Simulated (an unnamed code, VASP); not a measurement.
# Cross-check of Al5Ga11O24 (amorphous (Al0.31Ga0.69)2O3) between VASP and the unnamed code

Wanted: the spread between two codes on one cell, functional and k mesh. Of the first pair: The structure shown is the start of the unnamed-code relaxation below; VASP solves that cell, so the two are compared at the walk's first step.

Method: plane waves, with VASP 6.6.1 beside it; PBE, in the unnamed code.

### Step 1. The structure

The cell holds 80 atoms: 10 Al, 22 Ga and 48 O. Its edges and angles: a = 9.919 Å, b = 9.849 Å, c = 10.185 Å, α = 90.5°, β = 87.5°, γ = 89.5°. 80 atoms (10 Al, 22 Ga, 48 O) packed at random and pushed apart as soft spheres at 4.37 g/cm^3; MD (Langevin at fixed volume unless said) with the MACE-MP-0b2 small potential (Batatia et al., arXiv:2401.00096), steps of 2 fs: 0.7 ps at 3000 K, 3000 to 1800 K in 0.7 ps, 1800 to 300 K in 2 ps; then atoms relaxed.

### Step 2. The unnamed code: relaxation, PBE

The unnamed code runs on its default PAW (the set named soft_2) files.

The two programs are compared at the cell with which this relaxation starts, whose forces are those of its first step.

Contents of input.yaml:

```yaml
crystal:
  lattice:
    - [9.91601, 0.04675, 0.22085]
    - [0.04628, 9.84841, -0.04146]
    - [0.21864, -0.04146, 10.18287]
  atoms:
    - { symbol: Al, position: [0.70377, 0.40143, 0.07667] }
    - { symbol: Al, position: [0.61994, 0.68618, 0.63642] }
    - { symbol: Al, position: [0.39964, 0.36622, 0.75592] }
    - { symbol: Al, position: [0.86476, 0.17672, 0.23457] }
    - { symbol: Al, position: [0.42551, 0.90007, 0.73473] }
    - { symbol: Al, position: [0.37328, 0.9576, 0.0622] }
    - { symbol: Al, position: [0.00135, 0.21267, 0.70261] }
    - { symbol: Al, position: [0.57181, 0.1543, 0.27214] }
    - { symbol: Al, position: [0.19759, 0.4041, 0.52822] }
    - { symbol: Al, position: [0.92811, 0.38705, 0.45739] }
    - { symbol: Ga, position: [0.42284, 0.59368, 0.00202] }
    - { symbol: Ga, position: [0.62679, 0.6829, 0.17865] }
    - { symbol: Ga, position: [0.9884, 0.96809, 0.45379] }
    - { symbol: Ga, position: [0.8254, 0.68367, 0.39748] }
    - { symbol: Ga, position: [0.09256, 0.43161, 0.21386] }
    - { symbol: Ga, position: [0.89621, 0.00675, 0.93958] }
    - { symbol: Ga, position: [0.55259, 0.15054, 0.9477] }
    - { symbol: Ga, position: [0.74024, 0.13824, 0.52304] }
    - { symbol: Ga, position: [0.20052, 0.70055, 0.20158] }
    - { symbol: Ga, position: [0.99761, 0.41312, 0.90869] }
    - { symbol: Ga, position: [0.08768, 0.68976, 0.49573] }
    - { symbol: Ga, position: [0.42056, 0.14587, 0.53067] }
    - { symbol: Ga, position: [0.40944, 0.69037, 0.43563] }
    - { symbol: Ga, position: [0.21853, 0.23419, 0.95107] }
    - { symbol: Ga, position: [0.08266, 0.99212, 0.13454] }
    - { symbol: Ga, position: [0.92888, 0.67419, 0.03444] }
    - { symbol: Ga, position: [0.62601, 0.84738, 0.93297] }
    - { symbol: Ga, position: [0.58994, 0.40034, 0.50616] }
    - { symbol: Ga, position: [0.5736, 0.90883, 0.44865] }
    - { symbol: Ga, position: [0.20641, 0.63073, 0.78684] }
    - { symbol: Ga, position: [0.71456, 0.3992, 0.77584] }
    - { symbol: Ga, position: [0.16072, 0.94846, 0.72028] }
    - { symbol: O, position: [0.99305, 0.86193, 0.01573] }
    - { symbol: O, position: [0.56353, 0.34011, 0.68507] }
    - { symbol: O, position: [0.52474, 0.77456, 0.31085] }
    - { symbol: O, position: [0.73354, 0.0774, 0.34346] }
    - { symbol: O, position: [0.5664, 0.78794, 0.77353] }
    - { symbol: O, position: [0.03205, 0.61779, 0.18153] }
    - { symbol: O, position: [0.01475, 0.06501, 0.30007] }
    - { symbol: O, position: [0.28751, 0.56121, 0.11721] }
    - { symbol: O, position: [0.70322, 0.26308, 0.1869] }
    - { symbol: O, position: [0.2259, 0.07102, 0.03046] }
    - { symbol: O, position: [0.32976, 0.31525, 0.60134] }
    - { symbol: O, position: [0.13196, 0.30142, 0.8035] }
    - { symbol: O, position: [0.23771, 0.87679, 0.16343] }
    - { symbol: O, position: [0.93438, 0.11998, 0.07765] }
    - { symbol: O, position: [0.96922, 0.79935, 0.37459] }
    - { symbol: O, position: [0.08747, 0.8666, 0.57773] }
    - { symbol: O, position: [0.04722, 0.59942, 0.88086] }
    - { symbol: O, position: [0.74624, 0.75614, 0.04631] }
    - { symbol: O, position: [0.76623, 0.32958, 0.51247] }
    - { symbol: O, position: [0.94044, 0.33344, 0.29168] }
    - { symbol: O, position: [0.88084, 0.31739, 0.78735] }
    - { symbol: O, position: [0.58743, 0.0591, 0.59313] }
    - { symbol: O, position: [0.36626, 0.53496, 0.83037] }
    - { symbol: O, position: [0.04844, 0.31023, 0.55877] }
    - { symbol: O, position: [0.02488, 0.0549, 0.799] }
    - { symbol: O, position: [0.45654, 0.98951, 0.89333] }
    - { symbol: O, position: [0.44976, 0.81466, 0.56969] }
    - { symbol: O, position: [0.57083, 0.52546, 0.08588] }
    - { symbol: O, position: [0.72283, 0.56892, 0.71241] }
    - { symbol: O, position: [0.71346, 0.78919, 0.51474] }
    - { symbol: O, position: [0.18784, 0.57099, 0.61164] }
    - { symbol: O, position: [0.9412, 0.56429, 0.48581] }
    - { symbol: O, position: [0.49872, 0.08713, 0.1211] }
    - { symbol: O, position: [0.32008, 0.03832, 0.66444] }
    - { symbol: O, position: [0.71644, 0.01329, 0.90895] }
    - { symbol: O, position: [0.90604, 0.08925, 0.57848] }
    - { symbol: O, position: [0.73939, 0.58206, 0.28135] }
    - { symbol: O, position: [0.6531, 0.31078, 0.93357] }
    - { symbol: O, position: [0.47464, 0.78261, 0.04241] }
    - { symbol: O, position: [0.52131, 0.57159, 0.52681] }
    - { symbol: O, position: [0.8514, 0.48613, 0.01598] }
    - { symbol: O, position: [0.45653, 0.03725, 0.37463] }
    - { symbol: O, position: [0.2399, 0.70322, 0.38123] }
    - { symbol: O, position: [0.39518, 0.26431, 0.89716] }
    - { symbol: O, position: [0.10729, 0.35146, 0.05053] }
    - { symbol: O, position: [0.51247, 0.2778, 0.39986] }
    - { symbol: O, position: [0.26441, 0.81185, 0.79524] }
    - { symbol: O, position: [0.19189, 0.42722, 0.36036] }
kpoints:
  mp_grid: { grid: [1, 1, 1] }
hamiltonian:
  xc: pbe
scf:
  occupations: { method: fermi_dirac, width: 0.025 }
output:
  forces: true
  eigenvalues: true
  stress: true
relax:
  f_tol: 0.05
  max_steps: 70
```

On the command line:

```
> dft run input.yaml --threads 4 --pin off --max-ram 8192MiB --backend cpu --events-out ev --progress --plain --runs-dir out
```

Numbers of over 12 decimals in the logs are rounded to 6 here.

The log of the run:

```text
Warning: output.stress: scf.convergence.dr2_threshold = 1e-7 eV (the SCF's general default) is looser than the 8e-9 eV advised for a printed stress (1e-10 eV for each atom of the cell: 80). What an SCF threshold leaves in a stress goes as its square root, and in the free energy as the threshold itself, and one threshold admits the most on a small cell: [figures from the program's tests cut] Every solve of this run an [...]
Engine: dft, x86_64-unknown-linux-gnu
Pseudopotentials: kind: paw
Pseudopotential: Al, paw, valence charge 3, recommended cutoff 420 eV (normal), Al.paw
Pseudopotential: Ga, paw, valence charge 13, recommended cutoff 420 eV (normal), Ga.paw
Pseudopotential: O, paw, valence charge 6, recommended cutoff 420 eV (normal), O.paw
Functional definition: PBE
  parameter kappa = 0.804
  parameter beta = 0.066725
  exchange = pbe_x(kappa = kappa, mu = beta*pi^2/3)
  correlation = pbe_c(beta = beta)
Crystal: 80 atoms, lattice volume = 993.912 Å³
Basis set: ecut = 420 eV, 19437 PW (Γ), exchange–correlation on 144×144×144 points (8 copies of the dense FFT grid, shifted against one another)
Bands: 382, of which v1, the nominal top of the filled ones, is band 302 counted from 1 (301 counted from 0)
Symmetry: 1 space group operations
Space group: P1 (ITA 1), of the structure as read, at distance tolerance 1.0e-4 Å
k-points: 1
Non-local potential: Al, projectors of the file, l = 0: 2, l = 1: 2, l = 2: 1
Non-local potential: Ga, projectors of the file, l = 0: 2, l = 1: 2, l = 2: 3, l = 3: 1
Non-local potential: O, projectors of the file, l = 0: 2, l = 1: 2, l = 2: 1
PAW form: soft (Blöchl's): semilocal exchange-correlation on the pseudo side does not see the compensation charge
PAW one-centre angular grid: Al, 110 points (default); XC on 64 Gauss nodes
PAW one-centre angular grid: Ga, 590 points (default); XC on 64 Gauss nodes
PAW one-centre angular grid: O, 110 points (default); XC on 64 Gauss nodes
Initial density: superposition of atomic densities (neutral atoms: chi_scale 0, normalization atom), corrected by the library's trained network
Initial wavefunctions: pseudopotential atomic-orbital guess
Functional: x = pbe(κ = 0.804, μ = 0.219515), c = pbe(β = 0.066725)
SCF iter   1: F=—  HF=-115882.824308 eV  |F-HF|=—  |Δ(HF+E_count)|=         —  Δρ=2.63e-3  dr2=8.72e-2  ethr=1.77e-3  ⟨swp⟩=6.0  Hψ=1582  notcnv=0  defer=2
preconditioner: auto → Resta (q_TF=auto, 2.511 Å⁻¹)  ε∞=4.0  [insulator: Δε(μ)=2.079 eV  Ē_g=16.749 eV  σ=0.025 eV  W_gap=1.00  n_scr=252 (ndim 8)  ℏωp=28.9 eV  f_vac=0.120  D(μ)=0.00/eV (n_scr^D=0)  ε∞_Penn≈4.0]
SCF iter   2: F=—  HF=-115882.818398 eV  |F-HF|=—  |Δ(HF+E_count)|=   5.91e-3  Δρ=1.37e-3  dr2=2.18e-2  ethr=1.44e-5  ⟨swp⟩=2.0  Hψ=747  notcnv=0  defer=75
SCF iter   3: F=—  HF=-115882.820343 eV  |F-HF|=—  |Δ(HF+E_count)|=   1.95e-3  Δρ=5.79e-4  dr2=6.73e-3  ethr=3.61e-6  ⟨swp⟩=2.0  Hψ=454  notcnv=0  defer=75
SCF iter   4: F=—  HF=-115882.819954 eV  |F-HF|=—  |Δ(HF+E_count)|=   3.89e-4  Δρ=2.18e-4  dr2=5.66e-4  ethr=1.11e-6  ⟨swp⟩=2.0  Hψ=453  notcnv=0  defer=75
SCF iter   5: F=—  HF=-115882.820079 eV  |F-HF|=—  |Δ(HF+E_count)|=   1.25e-4  Δρ=1.56e-4  dr2=2.21e-4  ethr=9.37e-8  ⟨swp⟩=2.0  Hψ=646  notcnv=0  defer=75
SCF iter   6: F=-115882.820096 eV  HF=-115882.820087 eV  |F-HF|=8.25e-6  |Δ(HF+E_count)|=   8.75e-6  Δρ=3.47e-5  dr2=1.52e-5  ethr=1.03e-8  ⟨swp⟩=9.0  Hψ=2117  notcnv=0
SCF 1 converged in 6 iterations: F = -115882.820096 eV  dr2 = 1.52e-5
  greatest PAW one-centre occupation: 0.998 electrons in one spin orbital (limit 2), on the Ga atom at site 20 (counted from 0), in its partial waves of l = 2
relax step   1: F+E_penalty+E_count = -115882.82009566 eV  Δ(F+E_penalty+E_count) = +0.000e0 eV  max|allowed force component| = 2.199e-1 eV/Å  Δτ_max = 0.0000 Å  (6 SCF iters, dr2 threshold 6.25e-5 eV, accepted)
Initial density: handed on by an earlier stage of this run
Initial wavefunctions: those handed on with the density
iter 1 solved again at ethr=1.64e-6 eV; its pass at ethr=3.10e-3 eV (dr2=9.89e-3 eV) is discarded
[...]
--- Relaxed structure (3 steps of the walk, 3 accepted, 0 SCFs on fresh bases) ---
  F+E_penalty+E_count = -115882.85806148 eV   max|allowed force component| = 4.906e-2 eV/Å
  atoms:
    - { symbol: Al, position: [0.703656, 0.401069, 0.077595] }
    - { symbol: Al, position: [0.620947, 0.686411, 0.636255] }
    - { symbol: Al, position: [0.398572, 0.364853, 0.756537] }
    - { symbol: Al, position: [0.864858, 0.176937, 0.235461] }
    - { symbol: Al, position: [0.425988, 0.900546, 0.734520] }
    - { symbol: Al, position: [0.373486, 0.956680, 0.062430] }
    - { symbol: Al, position: [0.00302123, 0.213491, 0.702121] }
    - { symbol: Al, position: [0.570489, 0.153734, 0.272617] }
    - { symbol: Al, position: [0.199057, 0.405228, 0.527073] }
    - { symbol: Al, position: [0.928557, 0.387554, 0.456269] }
    - { symbol: Ga, position: [0.421573, 0.592677, 0.0011269] }
    - { symbol: Ga, position: [0.625555, 0.682559, 0.177885] }
    - { symbol: Ga, position: [0.988587, 0.967995, 0.453761] }
    - { symbol: Ga, position: [0.824767, 0.683718, 0.395375] }
    - { symbol: Ga, position: [0.094005, 0.432391, 0.212824] }
    - { symbol: Ga, position: [0.897310, 0.0073818, 0.940059] }
    - { symbol: Ga, position: [0.553923, 0.149732, 0.948091] }
    - { symbol: Ga, position: [0.740177, 0.138502, 0.523866] }
    - { symbol: Ga, position: [0.199331, 0.701334, 0.202014] }
    - { symbol: Ga, position: [0.998351, 0.413481, 0.908201] }
    - { symbol: Ga, position: [0.086956, 0.690014, 0.495899] }
    - { symbol: Ga, position: [0.418754, 0.145436, 0.530797] }
    - { symbol: Ga, position: [0.409678, 0.690025, 0.435562] }
    - { symbol: Ga, position: [0.218618, 0.232758, 0.951698] }
    - { symbol: Ga, position: [0.082455, 0.991952, 0.136273] }
    - { symbol: Ga, position: [0.929017, 0.674436, 0.033409] }
    - { symbol: Ga, position: [0.626069, 0.847494, 0.932661] }
    - { symbol: Ga, position: [0.588617, 0.399688, 0.505975] }
    - { symbol: Ga, position: [0.573351, 0.909142, 0.448415] }
    - { symbol: Ga, position: [0.206864, 0.631197, 0.785583] }
    - { symbol: Ga, position: [0.714483, 0.400282, 0.776936] }
    - { symbol: Ga, position: [0.159294, 0.947755, 0.721017] }
    - { symbol: O, position: [0.994442, 0.862137, 0.015533] }
    - { symbol: O, position: [0.563835, 0.339710, 0.685297] }
    - { symbol: O, position: [0.524493, 0.775371, 0.310307] }
    - { symbol: O, position: [0.733169, 0.077044, 0.344423] }
    - { symbol: O, position: [0.567686, 0.788478, 0.772993] }
    - { symbol: O, position: [0.029907, 0.618072, 0.181960] }
    - { symbol: O, position: [0.015941, 0.066453, 0.301418] }
    - { symbol: O, position: [0.285607, 0.561181, 0.117496] }
    - { symbol: O, position: [0.702360, 0.262970, 0.187771] }
    - { symbol: O, position: [0.225708, 0.070102, 0.030961] }
    - { symbol: O, position: [0.329492, 0.314496, 0.601542] }
    - { symbol: O, position: [0.134494, 0.302119, 0.803018] }
    - { symbol: O, position: [0.238285, 0.877130, 0.165499] }
    - { symbol: O, position: [0.934459, 0.120078, 0.078649] }
    - { symbol: O, position: [0.969472, 0.800280, 0.372673] }
    - { symbol: O, position: [0.085986, 0.865653, 0.578539] }
    - { symbol: O, position: [0.046728, 0.599974, 0.879943] }
    - { symbol: O, position: [0.746456, 0.756222, 0.046235] }
    - { symbol: O, position: [0.766116, 0.329284, 0.511599] }
    - { symbol: O, position: [0.941144, 0.334024, 0.290866] }
    - { symbol: O, position: [0.881590, 0.317740, 0.786903] }
    - { symbol: O, position: [0.586379, 0.058748, 0.593785] }
    - { symbol: O, position: [0.366591, 0.534111, 0.829881] }
    - { symbol: O, position: [0.049279, 0.310891, 0.558013] }
[...]
- { symbol: O, position: [0.851488, 0.486230, 0.015854] }
    - { symbol: O, position: [0.454083, 0.036848, 0.374893] }
    - { symbol: O, position: [0.239238, 0.703673, 0.380888] }
    - { symbol: O, position: [0.396248, 0.263397, 0.897747] }
    - { symbol: O, position: [0.107967, 0.351469, 0.050083] }
    - { symbol: O, position: [0.510102, 0.277349, 0.399718] }
    - { symbol: O, position: [0.264517, 0.811893, 0.795857] }
    - { symbol: O, position: [0.194261, 0.428206, 0.359407] }
```

Elapsed: 19 s, on 4 threads of Intel Xeon 6975P-C (Granite Rapids), shared host; peak memory 1.6 GiB.

In the SCF lines HF is the Harris–Foulkes energy and dr2 the Hartree energy of the density residual, in eV; the loop may stop once dr2 is under the threshold and the program's other checks hold. Hψ counts applications of the Hamiltonian.

[end of part 1 of 4]

[Lines on the potential files, build, host, timing and source positions are cut from VASP's logs without a mark.]

[Logs are printed without paths, hosts, clocks, repeated set-up lines and the standing remarks that a program may print on its own settings, such as how far it seeks lower states.]

[Hosts, paths, dates, database ids (printed as entryN), source tags and the programs' standing remarks are cut or masked in the printed files.]

[VASP runs that did not converge can be left out without a line of their own.]
